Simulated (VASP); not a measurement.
# Li2Ga (Cmcm) in VASP: further runs, part 2 of 2

VASP 6.6.1. The steps go on from the part before.

### 3 Single point, PBEsol

This run uses another cell than the first one, of 10.10 Å³/atom.

INCAR

```
  ALGO = Fast
  EDIFF = 1E-6
  ENCUT = 520
  GGA = PS
  ISIF = 2
  ISMEAR = 0
  LASPH = T
  LCHARG = F
  LREAL = F
  LWAVE = F
  NBANDS = 28
  NELM = 100
  PREC = Accurate
  SIGMA = 0.1
```

KPOINTS

```
k-points
0
Gamma
  10 10 10
```

POSCAR

```
Li2Ga
1.0
    1.9197672723     -4.1037114622      0.0000000000
    1.9197672723      4.1037114622      0.0000000000
    0.0000000000      0.0000000000      3.8452732274
Li Ga
4 2
Direct
    0.5931437472      0.4068562528      0.7500000000
    0.4068562528      0.5931437472      0.2500000000
    0.2432926078      0.7567073922      0.7500000000
    0.7567073922      0.2432926078      0.2500000000
    0.9146596111      0.0853403889      0.7500000000
    0.0853403889      0.9146596111      0.2500000000
```

Potentials or basis: VASP PAW PBE potentials, release 64 (Li_sv, Ga_d).

Command:

```console
$ cat potpaw_PBE.64/Li_sv/POTCAR potpaw_PBE.64/Ga_d/POTCAR > POTCAR
$ mpirun -np 1 vasp_std > vasp.out
```

It took 6.4 min on 1 thread of Intel Xeon 6975P-C (Granite Rapids), shared host; peak memory 0.37 GiB.

The run converged. Its results:

```yaml
Free_energy: -14.4065 eV
Band_gap_on_the_k_mesh: zero (bands 19 and 20 overlap by 4.44 eV)
```

Forces on the atoms (eV/Å):
```
Li   0.000 -0.002  0.000
Li   0.000  0.002  0.000
Li   0.000 -0.002  0.000
Li   0.000  0.002  0.000
Ga   0.000 -0.001  0.000
Ga   0.000  0.001  0.000
```

Levels at points of the mesh, in eV from the Fermi level:
```tsv
k point	band 16	band 17	band 18	band 19	band 20	band 21	band 22	band 23
(0.00, 0.00, 0.00)	-2.76	-2.16	-1.12	-0.04	1.01	3.24	3.92	4.08
(0.50, 0.00, 0.00)	-4.80	-2.91	-1.68	0.02	2.47	2.85	2.99	5.81
(0.50, 0.50, 0.00)	-5.97	-1.98	-0.32	1.02	2.79	2.89	4.25	6.47
(0.00, 0.00, 0.50)	-7.54	-0.60	-0.60	1.67	1.67	2.37	2.37	3.97
(0.50, 0.00, 0.50)	-6.55	-2.67	-2.67	-2.00	-2.00	3.60	3.60	8.41
(0.50, 0.50, 0.50)	-7.01	-3.42	-3.42	0.75	0.75	4.73	4.73	9.50
```

Caveat: the cutoff is under 1.25 times the usual one of these potentials, so pressure, stress and relaxed cells hold a basis-set (Pulay) error; the PAW data sets were made with another functional, which shifts forces and pressure a little.

### 4 Single point, PBEsol

This run uses another cell than the first one, of 13.89 Å³/atom.

INCAR

```
SYSTEM = Li2Ga
  PREC = Accurate
  ENCUT = 520
  EDIFF = 1E-6
  ISMEAR = 0
  SIGMA = 0.1
  LREAL = .False.
  LASPH = .True.
  NELM = 100
  ALGO = Fast
  ISIF = 2
  LWAVE = .False.
  LCHARG = .False.
  GGA = PS
  NBANDS = 28
```

KPOINTS

```
Automatic mesh
0
Gamma
  10 10 8
  0 0 0
```

POSCAR

```
Li2Ga
1.0
    2.1688501491     -4.5640354991      0.0000000000
    2.1688501491      4.5640354991      0.0000000000
    0.0000000000      0.0000000000      4.2085957295
Li Ga
4 2
Direct
    0.5884561591      0.4115438409      0.7500000000
    0.4115438409      0.5884561591      0.2500000000
    0.2419402230      0.7580597770      0.7500000000
    0.7580597770      0.2419402230      0.2500000000
    0.9206174592      0.0793825408      0.7500000000
    0.0793825408      0.9206174592      0.2500000000
```

Command:

```console
$ cat potpaw_PBE.64/Li_sv/POTCAR potpaw_PBE.64/Ga_d/POTCAR > POTCAR
$ mpirun -np 1 vasp_std > vasp.out
```

Wall time 7.6 min (1 thread of Intel Xeon 6975P-C (Granite Rapids), shared host); peak memory 0.42 GiB.

It converged, with:

* Free energy: -16.3508 eV
* Band gap on the k mesh: zero (bands 19 and 20 overlap by 3.45 eV)

Forces on the atoms (eV/Å):
```
Li   0.000 -0.001  0.000
Li   0.000  0.001  0.000
Li   0.000 -0.001  0.000
Li   0.000  0.001  0.000
Ga   0.000 -0.002  0.000
Ga   0.000  0.002  0.000
```

Levels at points of the mesh, in eV from the Fermi level:
```csv
k point,band 17,band 18,band 19,band 20,band 21,band 22
"(0.00, 0.00, 0.00)",-1.46,-0.95,-0.27,1.03,2.15,2.96
"(0.50, 0.00, 0.00)",-2.61,-1.33,-0.02,1.95,2.42,2.44
"(0.50, 0.50, 0.00)",-1.59,-0.27,1.40,1.83,2.04,2.99
"(0.00, 0.00, 0.50)",-0.48,-0.48,1.47,1.47,1.74,1.74
"(0.50, 0.00, 0.50)",-2.19,-2.19,-1.41,-1.41,2.46,2.46
"(0.50, 0.50, 0.50)",-2.83,-2.83,0.61,0.61,3.44,3.44
```

Caveat: the cutoff is under 1.25 times the usual one of these potentials, so pressure, stress and relaxed cells hold a basis-set (Pulay) error; the PAW data sets were made with another functional, which shifts forces and pressure a little.

### 5 Single point, PBEsol

This run uses another cell than the first one, of 11.56 Å³/atom.

INCAR, as its differences from that of step 4:

```diff
@@ -3,3 +3,3 @@
   ENCUT = 520
-  EDIFF = 1E-6
+  EDIFF = 1E-7
   ISMEAR = 0
@@ -8,3 +8,3 @@
   LASPH = .True.
-  NELM = 100
+  NELM = 60
   ALGO = Fast
```

KPOINTS

```
Automatic mesh
0
Gamma
  10 10 10
  0 0 0
```

POSCAR

```
Li2Ga
1.0
    2.0225732205     -4.2902769797      0.0000000000
    2.0225732205      4.2902769797      0.0000000000
    0.0000000000      0.0000000000      3.9982337169
Li Ga
4 2
Direct
    0.5918661033      0.4081338967      0.7500000000
    0.4081338967      0.5918661033      0.2500000000
    0.2429532185      0.7570467815      0.7500000000
    0.7570467815      0.2429532185      0.2500000000
    0.9170938148      0.0829061852      0.7500000000
    0.0829061852      0.9170938148      0.2500000000
```

Command:

```console
$ cat potpaw_PBE.64/Li_sv/POTCAR potpaw_PBE.64/Ga_d/POTCAR > POTCAR
$ mpirun -np 1 vasp_std > vasp.out
```

Wall time 8.3 min (1 thread of Intel Xeon 6975P-C (Granite Rapids), shared host); peak memory 0.4 GiB.

It converged, with:

```
Free energy            : -15.6232 eV
Band gap on the k mesh : zero (bands 19 and 20 overlap by 3.85 eV)
```

Forces in eV/Å, atoms in the order of the input:
```
Li   0.000 -0.001  0.000
Li   0.000  0.001  0.000
Li   0.000  0.000  0.000
Li   0.000  0.000  0.000
Ga   0.000  0.003  0.000
Ga   0.000 -0.003  0.000
```

Levels at points of the mesh, in eV from the Fermi level:
```csv
k point,band 15,band 16,band 17,band 18,band 19,band 20,band 21,band 22,band 23,band 24
"(0.00, 0.00, 0.00)",-9.17,-2.82,-1.84,-1.04,-0.16,1.00,2.73,3.48,3.74,6.35
"(0.50, 0.00, 0.00)",-8.46,-4.56,-2.78,-1.53,0.00,2.45,2.54,2.65,5.16,5.66
"(0.50, 0.50, 0.00)",-8.66,-5.66,-1.81,-0.30,1.18,2.37,2.50,3.63,5.77,6.76
"(0.00, 0.00, 0.50)",-7.16,-7.16,-0.55,-0.55,1.60,1.60,2.07,2.07,3.73,3.73
"(0.50, 0.00, 0.50)",-6.29,-6.29,-2.47,-2.47,-1.73,-1.73,3.06,3.06,7.75,7.75
"(0.50, 0.50, 0.50)",-6.68,-6.68,-3.18,-3.18,0.67,0.67,4.13,4.13,8.69,8.69
```

Caveat: the cutoff is under 1.25 times the usual one of these potentials, so pressure, stress and relaxed cells hold a basis-set (Pulay) error; the PAW data sets were made with another functional, which shifts forces and pressure a little.

### 6 Single point, PBEsol

This run uses another cell than the first one, of 12.68 Å³/atom.

INCAR

```
SYSTEM = Li2Ga
PREC = Accurate ; ENCUT = 520
EDIFF = 1E-7 ; ISMEAR = 0
SIGMA = 0.1 ; LREAL = .False.
LASPH = .True. ; NELM = 60
ALGO = Fast ; ISIF = 2
LWAVE = .False. ; LCHARG = .False.
GGA = PS ; NBANDS = 28
```

KPOINTS

```
regular mesh
0
Gamma
  10 10 10
  0 0 0
```

POSCAR

```
Li2Ga
1.0
    2.0941752351     -4.4270589110      0.0000000000
    2.0941752351      4.4270589110      0.0000000000
    0.0000000000      0.0000000000      4.1022392736
Li Ga
4 2
Direct
    0.5906156763      0.4093843237      0.7500000000
    0.4093843237      0.5906156763      0.2500000000
    0.2423513342      0.7576486658      0.7500000000
    0.7576486658      0.2423513342      0.2500000000
    0.9188089912      0.0811910088      0.7500000000
    0.0811910088      0.9188089912      0.2500000000
```

Potentials or basis: VASP PAW PBE potentials, release 64 (Li_sv, Ga_d).

Command:

```console
$ cat potpaw_PBE.64/Li_sv/POTCAR potpaw_PBE.64/Ga_d/POTCAR > POTCAR
$ mpirun -np 1 vasp_std > vasp.out
```

It took 8.3 min on 1 thread of Intel Xeon 6975P-C (Granite Rapids), shared host; peak memory 0.42 GiB.

Results (log left out):

| Item | Value |
| --- | --- |
| Free energy | -16.1026 eV |
| Band gap on the k mesh | zero (bands 19 and 20 overlap by 3.57 eV) |

Levels at points of the mesh, in eV from the Fermi level:
```
           k point  band 15  band 16  band 17  band 18  band 19  band 20  band 21  band 22  band 23  band 24
(0.00, 0.00, 0.00)    -8.86    -2.86    -1.64    -1.01    -0.23     1.00     2.42     3.20     3.52     6.03
(0.50, 0.00, 0.00)    -8.20    -4.39    -2.71    -1.44    -0.02     2.24     2.44     2.51     4.75     5.40
(0.50, 0.50, 0.00)    -8.37    -5.46    -1.70    -0.29     1.29     2.10     2.26     3.27     5.36     6.38
(0.00, 0.00, 0.50)    -6.92    -6.92    -0.53    -0.53     1.53     1.53     1.89     1.89     3.58     3.58
(0.50, 0.00, 0.50)    -6.14    -6.14    -2.34    -2.34    -1.58    -1.58     2.73     2.73     7.30     7.30
(0.50, 0.50, 0.50)    -6.47    -6.47    -3.01    -3.01     0.63     0.63     3.76     3.76     8.13     8.16
```

Caveat: the cutoff is under 1.25 times the usual one of these potentials, so pressure, stress and relaxed cells hold a basis-set (Pulay) error; the PAW data sets were made with another functional, which shifts forces and pressure a little.

### 7 Summary

| cell | k mesh | further INCAR settings | gap on the mesh (eV) |
| --- | --- | --- | --- |
| a = 4.289, b = 4.289, c = 3.659 Å, angles 90.0, 90.0, 130.5°, 6 atoms, atomic positions A | 10 × 10 × 10 | ALGO = Fast; EDIFF = 1e-07; NBANDS = 28 | none |
| a = 4.531, b = 4.531, c = 3.845 Å, angles 90.0, 90.0, 129.9°, 6 atoms, atomic positions B | 10 × 10 × 10 | ALGO = Fast; EDIFF = 1e-06; NBANDS = 28 | none |
| a = 5.053, b = 5.053, c = 4.209 Å, angles 90.0, 90.0, 129.2°, 6 atoms, atomic positions C | 10 × 10 × 8 | ALGO = Fast; EDIFF = 1e-06; NBANDS = 28 | none |
| a = 4.743, b = 4.743, c = 3.998 Å, angles 90.0, 90.0, 129.5°, 6 atoms, atomic positions D | 10 × 10 × 10 | ALGO = Fast; EDIFF = 1e-07; NBANDS = 28 | none |
| a = 4.897, b = 4.897, c = 4.102 Å, angles 90.0, 90.0, 129.4°, 6 atoms, atomic positions E | 10 × 10 × 10 | ALGO = Fast; EDIFF = 1e-07; NBANDS = 28 | none |

Alike in all rows: task single point; level PBEsol; potentials or basis VASP PAW PBE potentials, release 64 (Li_sv, Ga_d); no spin polarisation; cutoff (eV) 520; smearing gaussian 0.1 eV.

Caveats: the cutoff is under 1.25 times the usual one of these potentials, so pressure, stress and relaxed cells hold a basis-set (Pulay) error; the PAW data sets were made with another functional, which shifts forces and pressure a little.

Total energies depend on the potentials used, so only differences within one code and one set of settings carry meaning.
